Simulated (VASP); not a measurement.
# MgZr (an interface model) in VASP: a series of runs

One crystal, MgZr (an interface model), is run at these levels: PBEsol; tasks: single point.

Everything below comes from runs of VASP 6.6.1. Logs are shortened: lines on timing, memory, paths and dates and some standing lists are left out, and cuts for length are marked.

### Step 1. The structure

The cell holds a interface, 8 atoms: a = 3.183 Å, b = 3.183 Å, c = 20.538 Å, α = 90.00°, β = 90.00°, γ = 120.00°.

### Step 2. Single point, PBEsol

The input, INCAR:

```
PREC = Accurate
ENCUT = 520
EDIFF = 1E-6
ISMEAR = 0
SIGMA = 0.1
LREAL = False
LASPH = True
NELM = 100
ALGO = Fast
ISIF = 2
LWAVE = False
LCHARG = True
GGA = PS
LELF = True
LVHAR = True
NBANDS = 38
```

The input, KPOINTS:

```
regular mesh
0
Gamma
  12 12 2
```

The input, POSCAR:

```
MgZr
1.0
    3.1834311934      0.0000000000      0.0000000000
   -1.5917155967      2.7569322847      0.0000000000
    0.0000000000      0.0000000000     20.5375843209
Zr Mg
4 4
Direct
    0.6666666667      0.3333333333      0.0266700658
    0.3333333333      0.6666666667      0.1497643721
    0.6666666667      0.3333333333      0.2744850277
    0.3333333333      0.6666666667      0.3975793341
    0.6666666667      0.3333333333      0.5245541741
    0.3333333333      0.6666666667      0.6498634356
    0.6666666667      0.3333333333      0.7743859642
    0.3333333333      0.6666666667      0.8996952258
```

Potentials or basis: VASP PAW PBE potentials, release 64 (Zr_sv, Mg).

Started as:

```bash
$ cat potpaw_PBE.64/Zr_sv/POTCAR potpaw_PBE.64/Mg/POTCAR > POTCAR
$ mpirun -np 1 vasp_std > vasp.out
```

OUTCAR:

```text
PREC = Accurate
   ENCUT = 520
   EDIFF = 1E-6
   ISMEAR = 0
   LREAL = False
   LASPH = True
   NELM = 100
   ISIF = 2
   GGA = PS

 ion  position               nearest neighbor table
   1  0.667  0.333  0.027-   2 3.13   2 3.13   2 3.13   8 3.19   8 3.19   8 3.19
   2  0.333  0.667  0.150-   1 3.13   1 3.13   1 3.13   3 3.15   3 3.15   3 3.15
   3  0.667  0.333  0.274-   4 3.13   4 3.13   4 3.13   2 3.15   2 3.15   2 3.15
   4  0.333  0.667  0.398-   3 3.13   3 3.13   3 3.13   5 3.19   5 3.19   5 3.19
   5  0.667  0.333  0.525-   6 3.16   6 3.16   6 3.16   4 3.19   4 3.19   4 3.19
   6  0.333  0.667  0.650-   7 3.15   7 3.15   7 3.15   5 3.16   5 3.16   5 3.16
   7  0.667  0.333  0.774-   6 3.15   6 3.15   6 3.15   8 3.16   8 3.16   8 3.16
   8  0.333  0.667  0.900-   7 3.16   7 3.16   7 3.16   1 3.19   1 3.19   1 3.19

  LATTYP: Found a hexagonal cell.
 ALAT       =     3.1834311934
 C/A-ratio  =     6.4513988440

  Lattice vectors:

 A1 = (   3.1834311934,   0.0000000000,   0.0000000000)
 A2 = (  -1.5917155967,   2.7569322847,   0.0000000000)
 A3 = (   0.0000000000,   0.0000000000,  20.5375843209)

Analysis of symmetry for initial positions (statically):
=====================================================================
 Subroutine PRICEL returns:
 Original cell was already a primitive cell.

 Routine SETGRP: Setting up the symmetry group for a
 hexagonal supercell.

 Subroutine GETGRP returns: Found 12 space group operations
 (whereof  6 operations were pure point group operations)
 out of a pool of 24 trial point group operations.

The static configuration has the point symmetry C_3v.
 The point group associated with its full space group is D_3d.

Analysis of symmetry for dynamics (positions and initial velocities):
=====================================================================
 Subroutine PRICEL returns:
 Original cell was already a primitive cell.

 Routine SETGRP: Setting up the symmetry group for a
 hexagonal supercell.

 Subroutine GETGRP returns: Found 12 space group operations
 (whereof  6 operations were pure point group operations)
 out of a pool of 24 trial point group operations.

The dynamic configuration has the point symmetry C_3v.
 The point group associated with its full space group is D_3d.

 Subroutine INISYM returns: Found 12 space group operations
 (whereof  6 operations are pure point group operations),
 and found     1 'primitive' translations

----------------------------------------------------------------------------------------

                                     Primitive cell

  volume of cell :     180.2482

  direct lattice vectors                    reciprocal lattice vectors
     3.183431193  0.000000000  0.000000000     0.314126469  0.181361001  0.000000000
    -1.591715597  2.756932285  0.000000000     0.000000000  0.362722003  0.000000000
     0.000000000  0.000000000 20.537584321     0.000000000  0.000000000  0.048691218

  length of vectors
     3.183431193  3.183431193 20.537584321     0.362722003  0.362722003  0.048691218

  position of ions in fractional coordinates (direct lattice)
     0.666666667  0.333333333  0.026670066
     0.333333333  0.666666667  0.149764372
     0.666666667  0.333333333  0.274485028
     0.333333333  0.666666667  0.397579334
     0.666666667  0.333333333  0.524554174
     0.333333333  0.666666667  0.649863436
     0.666666667  0.333333333  0.774385964
     0.333333333  0.666666667  0.899695226

  ion indices of the primitive-cell ions
   primitive index   ion index
                 1           1
                 2           2
                 3           3
                 4           4
                 5           5
                 6           6
                 7           7
                 8           8

----------------------------------------------------------------------------------------

 KPOINTS: regular mesh

Automatic generation of k-mesh.
 Grid dimensions read from file:
 generate k-points for:   12   12    2

 Generating k-lattice:

  Cartesian coordinates                     Fractional coordinates (reciprocal lattice)
     0.026177206  0.015113417  0.000000000     0.083333333  0.000000000  0.000000000
     0.000000000  0.030226834  0.000000000     0.000000000  0.083333333  0.000000000
     0.000000000  0.000000000  0.024345609     0.000000000  0.000000000  0.500000000

  Length of vectors
     0.030226834  0.030226834  0.024345609

  Shift w.r.t. Gamma in fractional coordinates (k-lattice)
     0.000000000  0.000000000  0.000000000

 Subroutine IBZKPT returns following result:
 ===========================================

 Found     38 irreducible k-points:

 Following reciprocal coordinates:
            Coordinates               Weight
  0.000000  0.000000  0.000000      1.000000
  0.083333  0.000000  0.000000      6.000000
  0.166667 -0.000000  0.000000      6.000000
  0.250000 -0.000000  0.000000      6.000000
  0.333333 -0.000000  0.000000      6.000000
  0.416667 -0.000000  0.000000      6.000000
[... 16 lines left out ...]
  0.250000 -0.000000  0.500000      6.000000
  0.333333 -0.000000  0.500000      6.000000
 [... further k-points ...]
   k-points           NKPTS =     38   k-points in BZ     NKDIM =     38   number of bands    NBANDS=     38
   number of dos      NEDOS =    301   number of ions     NIONS =      8
   total plane-waves  NPLWV =  92160
   dimension x,y,z NGX =    24 NGY =   24 NGZ =  160
   dimension x,y,z NGXF=    48 NGYF=   48 NGZF=  320
   ions per type =               4   4
   NGX,Y,Z   is equivalent  to a cutoff of  12.53, 12.53, 12.95 a.u.
   NGXF,Y,Z  is equivalent  to a cutoff of  25.07, 25.07, 25.90 a.u.
 SYSTEM =  unknown system
   PREC   = accura    normal or accurate (medium, high low for compatibility)
   ISTART =      0    job   : 0-new  1-cont  2-samecut
   ICHARG =      2    charge: 1-file 2-atom 10-const
   ISPIN  =      1    spin polarized calculation?
   LNONCOLLINEAR =      F non collinear calculations
   LSORBIT =      F    spin-orbit coupling
   LASPH  =      T    aspherical Exc in radial PAW
   ENCUT  =  520.0 eV  38.22 Ry    6.18 a.u.   5.92  5.92 38.19*2*pi/ulx,y,z
   NELM   =    100;   NELMIN=  2; NELMDL= -5     # of ELM steps
   EDIFF  = 0.1E-05   stopping-criterion for ELM
   LREAL  =      F    real-space projection
   EDIFFG = 0.1E-04   stopping-criterion for IOM
   NSW    =      0    number of steps for IOM
   IBRION =     -1    ionic relax: 0-MD 1-quasi-New 2-CG
   NFREE  =      0    steps in history (QN), initial steepest desc. (CG)
   ISIF   =      2    stress and relaxation
   ISYM   =      2    0-nonsym 1-usesym 2-fastsym
   POTIM  = 0.5000    time-step for ionic-motion
   TEBEG  =    0.0;   TEEND  =   0.0 temperature during run
   PSTRESS=    0.0 pullay stress
   NELECT =      56.0000    total number of electrons
   NUPDOWN=      -1.0000    fix difference up-down
   EMIN   =  10.00;   EMAX   =-10.00  energy-range for DOS
   EFERMI =   0.00;   METHOD = LEGACY
   ISMEAR =     0;   SIGMA  =   0.10  broadening in eV -4-tet -1-fermi 0-gaus
   EFERMI_NEDOS =   21; number of points for ismear=-14 and -15
   IALGO  =     68    algorithm
   IMIX   =      4    mixing-type and parameters
     AMIX     =   0.40;   BMIX     =  1.00
     AMIX_MAG =   1.60;   BMIX_MAG =  1.00
  volume/ion in A,a.u.               =      22.53       152.05
  Fermi-wavevector in a.u.,A,eV,Ry     =   1.108785  2.095299 16.727048  1.229403
  Thomas-Fermi vector in A             =   2.245316
   LORBIT       =      0    0 simple, 1 ext, 2 COOP (PROOUT), +10 PAW based schemes
   GGA     = PS    functional components
   LHFCALC =     F    Hartree Fock is set to
   AEXX    =    0.0000 exact exchange contribution
   IVDW    =     0    specifies the selected vdW correction
   LEPSILON=     F    determine dielectric tensor
   LRPA    =     F    only Hartree local field effects (RPA)
 non-spin polarized calculation
 RMM-DIIS sequential band-by-band and
 Gauss-broadening in eV      SIGMA  =   0.10
  energy-cutoff  :      520.00
  volume of cell :      180.25
 maximum number of plane-waves:      4889
 NGX is ok and might be reduce to    24
   NGX = 11   NGY = 11   NGZ = 77

 number of electron      56.0000000 magnetization

 Free energy of the ion-electron system (eV)
  ---------------------------------------------------
  ext. energy  EPLUGINS =         0.00000000
  ---------------------------------------------------
  free energy    TOTEN  =       -43.10490150 eV

  energy without entropy =      -43.06808885  energy(sigma->0) =      -43.08649517

 E-fermi :   5.8620     XC(G=0):  -9.9779

 val. band max:        5.8600643120   @ k =   0.1667   0.1667   0.0000
 cond. band min:       5.8634247967   @ k =   0.3333   0.3333   0.0000
 fundamental gap:      0.0033604847
 Fermi energy:         5.8619634025

 k-point     1 :       0.0000    0.0000    0.0000
  band No.  band energies     occupation
      1     -42.7991      2.00000
      2     -42.7908      2.00000
      3     -42.6681      2.00000
      4     -42.5893      2.00000
      5     -21.3046      2.00000
      6     -21.0999      2.00000
[... 30 lines left out ...]
     37       7.3084      0.00000
     38       8.5410      0.00000

 k-point     2 :       0.0833    0.0000    0.0000
  band No.  band energies     occupation
      1     -42.7911      2.00000
      2     -42.7835      2.00000
      3     -42.6612      2.00000
      4     -42.5843      2.00000
      5     -21.2849      2.00000
      6     -21.0917      2.00000
[... 30 lines left out ...]
     37       7.4697      0.00000
     38       8.3817      0.00000

 k-point     3 :       0.1667   -0.0000    0.0000
  band No.  band energies     occupation
      1     -42.7693      2.00000
      2     -42.7633      2.00000
      3     -42.6421      2.00000
      4     -42.5711      2.00000
      5     -21.2299      2.00000
      6     -21.0739      2.00000
[... 30 lines left out ...]
     37       7.8840      0.00000
     38       8.2887      0.00000

 k-point     4 :       0.2500   -0.0000    0.0000
  band No.  band energies     occupation
      1     -42.7394      2.00000
      2     -42.7355      2.00000
      3     -42.6151      2.00000
      4     -42.5539      2.00000
      5     -21.1565      2.00000
      6     -21.0720      2.00000
[... 30 lines left out ...]
     37       8.5080      0.00000
     38       8.7078      0.00000
[... 703 lines left out ...]
      4     -42.5711      2.00000
      5     -21.2299      2.00000
      6     -21.0739      2.00000
[... 30 lines left out ...]
     37       7.8852      0.00000
     38       7.9436      0.00000

 k-point    23 :       0.2500   -0.0000    0.5000
  band No.  band energies     occupation
      1     -42.7394      2.00000
      2     -42.7355      2.00000
      3     -42.6151      2.00000
      4     -42.5539      2.00000
      5     -21.1565      2.00000
      6     -21.0720      2.00000
[... 30 lines left out ...]
     37       8.2711      0.00000
     38       8.5540      0.00000

 k-point    24 :       0.3333   -0.0000    0.5000
  band No.  band energies     occupation
      1     -42.7092      2.00000
      2     -42.7074      2.00000
      3     -42.5865      2.00000
      4     -42.5381      2.00000
      5     -21.1432      2.00000
      6     -21.1202      2.00000
[... 30 lines left out ...]
     37       8.7581      0.00000
     38       9.1865      0.00000

 [... further k-points ...]

------------------------ aborting loop because EDIFF is reached ----------------------------------------

  FORCE on cell =-STRESS in cart. coord.  units (eV):
  Direction    XX          YY          ZZ          XY          YZ          ZX
  --------------------------------------------------------------------------------------
  -------------------------------------------------------------------------------------
  Total       -0.5612606     -0.5612606     -0.0563769      0.0000000      0.0000000      0.0000000
  in kB       -4.9888930     -4.9888930     -0.5011192      0.0000000      0.0000000      0.0000000
  external PRESSURE =      -3.4929684 kB  Pullay stress =       0.0000000 kB

 VOLUME and BASIS-vectors are now :
 -----------------------------------------------------------------------------
  energy-cutoff  :      520.00
  volume of cell :      180.25
      direct lattice vectors                 reciprocal lattice vectors
     3.183431193  0.000000000  0.000000000     0.314126469  0.181361001  0.000000000
    -1.591715597  2.756932285  0.000000000     0.000000000  0.362722003  0.000000000
     0.000000000  0.000000000 20.537584321     0.000000000  0.000000000  0.048691218

 POSITION                                       TOTAL-FORCE (eV/Angst)
 -----------------------------------------------------------------------------------
      1.59172      0.91898      0.54774         0.000000     -0.000000     -0.003331
     -0.00000      1.83795      3.07580         0.000000      0.000000     -0.002253
      1.59172      0.91898      5.63726        -0.000000      0.000000      0.002253
     -0.00000      1.83795      8.16532        -0.000000      0.000000      0.003331
      1.59172      0.91898     10.77308        -0.000000      0.000000     -0.003359
     -0.00000      1.83795     13.34663        -0.000000      0.000000      0.001946
      1.59172      0.91898     15.90402        -0.000000     -0.000000     -0.001946
     -0.00000      1.83795     18.47757        -0.000000     -0.000000      0.003359
 -----------------------------------------------------------------------------------
    total drift:                                0.000000     -0.000000      0.000003

  FREE ENERGIE OF THE ION-ELECTRON SYSTEM (eV)
  ---------------------------------------------------
  free  energy   TOTEN  =       -43.1049014999 eV

  energy  without entropy=      -43.0680888463  energy(sigma->0) =      -43.08649517
```

It took 9.1 min on 1 thread of Intel Xeon Platinum 8488C (Sapphire Rapids), shared host; peak memory 0.42 GiB.

What came out:

```
Free energy            : -43.1049 eV
Pressure               : -0.3 GPa
Largest force          : 0.003 eV/Å
Band gap on the k mesh : none (metal or under the smearing width)
```

Forces on the atoms (eV/Å):
```
Zr   0.000  0.000 -0.003
Zr   0.000  0.000 -0.002
Zr   0.000  0.000  0.002
Zr   0.000  0.000  0.003
Mg   0.000  0.000 -0.003
Mg   0.000  0.000  0.002
Mg   0.000  0.000 -0.002
Mg   0.000  0.000  0.003
```

Caveat: the PAW data sets were made with another functional, which shifts forces and pressure a little.

### Step 3. Single point, PBEsol

This run uses another cell than the first one, of 22.44 Å³/atom, 0.996 times its volume.

The input, INCAR:

```
SYSTEM = MgZr
  ALGO = Fast
  EDIFF = 1E-6
  ENCUT = 520
  GGA = PS
  ISIF = 2
  ISMEAR = 0
  LASPH = .TRUE.
  LCHARG = .FALSE.
  LREAL = .FALSE.
  LWAVE = .FALSE.
  NBANDS = 38
  NELM = 100
  PREC = Accurate
  SIGMA = 0.1
```

The input, KPOINTS:

```
k-points
0
G
  12 12 2
  0 0 0
```

The input, POSCAR:

```
MgZr
1.0
    3.1834311934      0.0000000000      0.0000000000
   -1.5917155967      2.7569322847      0.0000000000
    0.0000000000      0.0000000000     20.4512717963
Zr Mg
4 4
Direct
    0.6666666667      0.3333333333      0.0244483573
    0.3333333333      0.6666666667      0.1495659190
    0.6666666667      0.3333333333      0.2746834808
    0.3333333333      0.6666666667      0.3998010426
    0.6666666667      0.3333333333      0.5248010426
    0.3333333333      0.6666666667      0.6496834808
    0.6666666667      0.3333333333      0.7745659190
    0.3333333333      0.6666666667      0.8994483573
```

Potentials or basis: VASP PAW PBE potentials, release 64 (Zr_sv, Mg).

Started as:

```bash
$ cat potpaw_PBE.64/Zr_sv/POTCAR potpaw_PBE.64/Mg/POTCAR > POTCAR
$ mpirun -np 1 vasp_std > vasp.out
```

Run time: 9.4 min. Hardware: 1 thread of Intel Xeon Platinum 8488C (Sapphire Rapids), shared host; peak memory 0.41 GiB.

Results (log left out):

| Property | Result |
| --- | --- |
| Free energy | -43.0947 eV |
| Pressure | -0.3 GPa |
| Largest force | 0.219 eV/Å |
| Band gap on the k mesh | none (metal or under the smearing width) |

Forces on the atoms (eV/Å):
```
Zr   0.000  0.000  0.219
Zr   0.000  0.000 -0.061
Zr   0.000  0.000  0.061
Zr   0.000  0.000 -0.219
Mg   0.000  0.000  0.091
Mg   0.000  0.000  0.030
Mg   0.000  0.000 -0.030
Mg   0.000  0.000 -0.091
```

Stress tensor (GPa, compression positive):
```
-0.63  0.00  0.00
 0.00 -0.63  0.00
 0.00  0.00  0.44
```

Levels at points of the mesh, in eV from the Fermi level:
| k point | band 26 | band 27 | band 28 | band 29 | band 30 | band 31 |
| --- | --- | --- | --- | --- | --- | --- |
| (0.00, 0.00, 0.00) | 0.32 | 0.61 | 0.84 | 0.86 | 0.86 | 0.90 |
| (0.50, 0.00, 0.00) | -1.26 | -0.93 | -0.33 | -0.16 | 0.41 | 0.92 |
| (0.00, 0.00, 0.50) | 0.32 | 0.50 | 0.82 | 0.86 | 0.86 | 0.90 |
| (0.50, 0.00, 0.50) | -1.07 | -1.03 | -0.76 | 0.11 | 0.47 | 0.92 |

Caveat: the PAW data sets were made with another functional, which shifts forces and pressure a little.
